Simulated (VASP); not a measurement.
# KHfO3 (P1) in VASP: further runs

KHfO3 is run at these levels: r2SCAN; tasks: single point.

All numbers are computed with VASP 6.6.1; they aren't measurements. Logs are shortened: lines on timing, memory, paths and dates and some standing lists are left out, and cuts for length are marked.

### Step 1. The cell of the first run

The typed cell holds 5 atoms: a = 4.151 Å, b = 4.147 Å, c = 4.148 Å, α = 89.97°, β = 90.00°, γ = 90.04°.

### Step 2. Single point, r2SCAN

The input, POSCAR:

```
KHfO3
1.0
    4.1507300429     -0.0014178111     -0.0000053502
   -0.0014039084      4.1470989549      0.0011707285
   -0.0000055536      0.0011758642      4.1477241737
K Hf O
1 1 3
Direct
    0.5081701220      0.4959878175      0.5107814036
    0.0088119611     -0.0033345076      0.0117431781
    0.5087237669     -0.0042686712      0.0118489980
    0.0079584882      0.4955375050      0.0107655259
    0.0087693192     -0.0034008422      0.5105163230
```

The input, INCAR.step1:

```
PREC = Accurate ; ENCUT = 520
ISMEAR = 0 ; SIGMA = 0.1
LREAL = False ; LASPH = True
NELM = 100 ; NBANDS = 26
GGA = PE ; ALGO = Normal
EDIFF = 1E-4 ; LWAVE = True
LCHARG = False
```

The input, INCAR.step2:

```
PREC = Accurate ; ENCUT = 520
EDIFF = 1E-6 ; ISMEAR = 0
SIGMA = 0.1 ; LREAL = False
LASPH = True ; NELM = 100
ALGO = Normal ; ISIF = 2
LWAVE = False ; LCHARG = False
METAGGA = R2SCAN ; LMIXTAU = True
NBANDS = 26 ; ISTART = 1
```

The input, KPOINTS:

```
regular mesh
0
Gamma
  5 5 5
```

Potentials or basis: VASP PAW PBE potentials, release 64 (K_sv, Hf_pv, O).

Started as:

```console
> cat potpaw_PBE.64/K_sv/POTCAR potpaw_PBE.64/Hf_pv/POTCAR potpaw_PBE.64/O/POTCAR > POTCAR
> cp INCAR.step1 INCAR
> mpirun -np 1 vasp_std > vasp.out
> cp INCAR.step2 INCAR
> mpirun -np 1 vasp_std > vasp.out
```

OUTCAR:

```text
PREC = Accurate
   ENCUT = 520
   EDIFF = 1E-6
   ISMEAR = 0
   LREAL = False
   LASPH = True
   NELM = 100
   ISIF = 2
   METAGGA = R2SCAN
   ISTART = 1

 ion  position               nearest neighbor table
   1  0.508  0.496  0.511-   2 3.59   2 3.59   2 3.59   2 3.59   2 3.59   2 3.60   2 3.60   2 3.60

   2  0.009  0.997  0.012-   5 2.07   4 2.07   3 2.08   3 2.08   4 2.08   5 2.08   1 3.59   1 3.59
                             1 3.59   1 3.59   1 3.59   1 3.60   1 3.60   1 3.60
   3  0.509  0.996  0.012-   2 2.08   2 2.08
   4  0.008  0.496  0.011-   2 2.07   2 2.08
   5  0.009  0.997  0.511-   2 2.07   2 2.08

  LATTYP: Found a triclinic cell.
 ALAT       =     9.2773445796
 B/A-ratio  =     0.9998091832
 C/A-ratio  =     1.3416851805
 COS(alpha) =     0.0000637207
 COS(beta)  =     0.5964227074
 COS(gamma) =     0.7999360709

  Lattice vectors:

 A1 = (  -4.1535378597,   8.2956157209,   0.0023468072)
 A2 = (  -0.0028133704,   8.2953737740,   4.1500656307)
 A3 = (  -8.3028528870,   4.1475828487,  -8.2942669185)

Analysis of symmetry for initial positions (statically):
=====================================================================
 Subroutine PRICEL returns:
 Original cell was already a primitive cell.

 Routine SETGRP: Setting up the symmetry group for a
 triclinic supercell.

 Subroutine GETGRP returns: Found  1 space group operations
 (whereof  1 operations were pure point group operations)
 out of a pool of  2 trial point group operations.

The static configuration has the point symmetry C_1 .

Analysis of symmetry for dynamics (positions and initial velocities):
=====================================================================
 Subroutine PRICEL returns:
 Original cell was already a primitive cell.

 Routine SETGRP: Setting up the symmetry group for a
 triclinic supercell.

 Subroutine GETGRP returns: Found  1 space group operations
 (whereof  1 operations were pure point group operations)
 out of a pool of  2 trial point group operations.

The dynamic configuration has the point symmetry C_1 .

 Subroutine INISYM returns: Found  1 space group operations
 (whereof  1 operations are pure point group operations),
 and found     1 'primitive' translations
[... 96 lines left out ...]
   LNONCOLLINEAR =      F non collinear calculations
   LSORBIT =      F    spin-orbit coupling
   LASPH  =      T    aspherical Exc in radial PAW
   ENCUT  =  520.0 eV  38.22 Ry    6.18 a.u.   7.72  7.71  7.71*2*pi/ulx,y,z
   NELM   =    100;   NELMIN=  2; NELMDL=  0     # of ELM steps
   EDIFF  = 0.1E-05   stopping-criterion for ELM
   LREAL  =      F    real-space projection
   EDIFFG = 0.1E-04   stopping-criterion for IOM
   NSW    =      0    number of steps for IOM
   IBRION =     -1    ionic relax: 0-MD 1-quasi-New 2-CG
   NFREE  =      0    steps in history (QN), initial steepest desc. (CG)
   ISIF   =      2    stress and relaxation
   ISYM   =      2    0-nonsym 1-usesym 2-fastsym
   POTIM  = 0.5000    time-step for ionic-motion
   TEBEG  =    0.0;   TEEND  =   0.0 temperature during run
   PSTRESS=    0.0 pullay stress
   NELECT =      37.0000    total number of electrons
   NUPDOWN=      -1.0000    fix difference up-down
   EMIN   =  10.00;   EMAX   =-10.00  energy-range for DOS
   EFERMI =   0.00;   METHOD = LEGACY
   ISMEAR =     0;   SIGMA  =   0.10  broadening in eV -4-tet -1-fermi 0-gaus
   EFERMI_NEDOS =   21; number of points for ismear=-14 and -15
   IALGO  =     38    algorithm
   IMIX   =      4    mixing-type and parameters
     AMIX     =   0.40;   BMIX     =  1.00
     AMIX_MAG =   1.60;   BMIX_MAG =  1.00
  volume/ion in A,a.u.               =      14.28        96.36
  Fermi-wavevector in a.u.,A,eV,Ry     =   1.314970  2.484933 23.526461  1.729146
  Thomas-Fermi vector in A             =   2.445186
   LORBIT       =      0    0 simple, 1 ext, 2 COOP (PROOUT), +10 PAW based schemes
   METAGGA = R2SCAN    functional components
   LHFCALC =     F    Hartree Fock is set to
   AEXX    =    0.0000 exact exchange contribution
   IVDW    =     0    specifies the selected vdW correction
   LEPSILON=     F    determine dielectric tensor
   LRPA    =     F    only Hartree local field effects (RPA)
 non-spin polarized calculation
 Gauss-broadening in eV      SIGMA  =   0.10
  energy-cutoff  :      520.00
  volume of cell :       71.40
 maximum number of plane-waves:      1935
   NGX = 15   NGY = 15   NGZ = 15

 number of electron      36.9999990 magnetization

 Free energy of the ion-electron system (eV)
  ---------------------------------------------------
  ext. energy  EPLUGINS =         0.00000000
  ---------------------------------------------------
  free energy    TOTEN  =       -82.87338754 eV

  energy without entropy =      -82.86796217  energy(sigma->0) =      -82.87067486

 E-fermi :   0.0140     XC(G=0): -10.7807

 val. band max:       -0.0343097371   @ k =   0.0000   0.0000   0.0000
 cond. band min:       0.2542033317   @ k =  -0.4000  -0.4000   0.4000
 fundamental gap:      0.2885130688
 Fermi energy:         0.0139843988

 k-point     1 :       0.0000    0.0000    0.0000
  band No.  band energies     occupation
      1     -29.2223      2.00000
      2     -29.2218      2.00000
      3     -29.2213      2.00000
      4     -28.1660      2.00000
      5     -17.4619      2.00000
      6     -16.8979      2.00000
[... 685 lines left out ...]
     25      10.5396      0.00000
     26      10.7037      0.00000

 [... further k-points ...]

------------------------ aborting loop because EDIFF is reached ----------------------------------------

  FORCE on cell =-STRESS in cart. coord.  units (eV):
  Direction    XX          YY          ZZ          XY          YZ          ZX
  --------------------------------------------------------------------------------------
  -------------------------------------------------------------------------------------
  Total       -0.7482766     -0.6413797     -0.6585492      0.0171194     -0.0146019     -0.0000093
  in kB      -16.7916782    -14.3928611    -14.7781519      0.3841663     -0.3276743     -0.0002083
  external PRESSURE =     -15.3208971 kB  Pullay stress =       0.0000000 kB

 VOLUME and BASIS-vectors are now :
 -----------------------------------------------------------------------------
  energy-cutoff  :      520.00
  volume of cell :       71.40
      direct lattice vectors                 reciprocal lattice vectors
     4.150730043 -0.001417811 -0.000005350     0.240921502  0.000081559  0.000000299
    -0.001403908  4.147098955  0.001170728     0.000082366  0.241132465 -0.000068360
    -0.000005554  0.001175864  4.147724174     0.000000288 -0.000068061  0.241096090

 POSITION                                       TOTAL-FORCE (eV/Angst)
 -----------------------------------------------------------------------------------
      2.10858      2.05679      2.11916         0.006830      0.003654      0.007235
      0.03518      4.13327      0.04987        -0.011561     -0.046502     -0.051244
      2.11018      4.12869      0.05031        -0.006401      0.000970     -0.013461
      0.03234      2.05504      0.04523         0.010526      0.052473     -0.000973
      0.03500      4.13358      2.11865         0.000606     -0.010595      0.058443
 -----------------------------------------------------------------------------------
    total drift:                               -0.000590     -0.003146     -0.003123

  FREE ENERGIE OF THE ION-ELECTRON SYSTEM (eV)
  ---------------------------------------------------
  free  energy   TOTEN  =       -82.8733875435 eV

  energy  without entropy=      -82.8679621737  energy(sigma->0) =      -82.87067486
```

OUTCAR.step1:

```text
PREC = Accurate
   ENCUT = 520
   ISMEAR = 0
   LREAL = False
   LASPH = True
[... 934 lines left out ...]
      0.03518      4.13327      0.04987        -0.010202     -0.047425     -0.052421
      2.11018      4.12869      0.05031        -0.005732     -0.000685     -0.013721
      0.03234      2.05504      0.04523         0.009209      0.054057     -0.001819
      0.03500      4.13358      2.11865         0.000308     -0.010263      0.060298
 -----------------------------------------------------------------------------------
    total drift:                                0.000213      0.001498      0.001143

  FREE ENERGIE OF THE ION-ELECTRON SYSTEM (eV)
  ---------------------------------------------------
  free  energy   TOTEN  =       -38.5093691996 eV

  energy  without entropy=      -38.5042366357  energy(sigma->0) =      -38.50680292
```

It took 6.9 min on 1 thread of Intel Xeon 8259CL, shared host; peak memory 0.27 GiB.

What came out:

- Free energy: -82.8734 eV
- Pressure: -1.5 GPa
- Largest force: 0.070 eV/Å
- Band gap on the k mesh: zero (an odd number of electrons rules out a gap without spin polarisation)

Forces in eV/Å, atoms in the order of the input:
```
K    0.007  0.004  0.007
Hf  -0.012 -0.047 -0.051
O   -0.006  0.001 -0.013
O    0.011  0.052 -0.001
O    0.001 -0.011  0.058
```

Stress tensor (GPa, compression positive):
```
-1.68  0.04  0.00
 0.04 -1.44 -0.03
 0.00 -0.03 -1.48
```

Caveat: the PAW data sets were made with another functional, which shifts forces and pressure a little; spin-orbit coupling is left out, which moves the levels of the heavy elements; an odd number of electrons without spin polarisation forces a metal; a magnetic or distorted state may lie lower.

(Part 1 of 3 ends here.)

The gap in the log of VASP goes by the Fermi energy; the results here count the filled bands.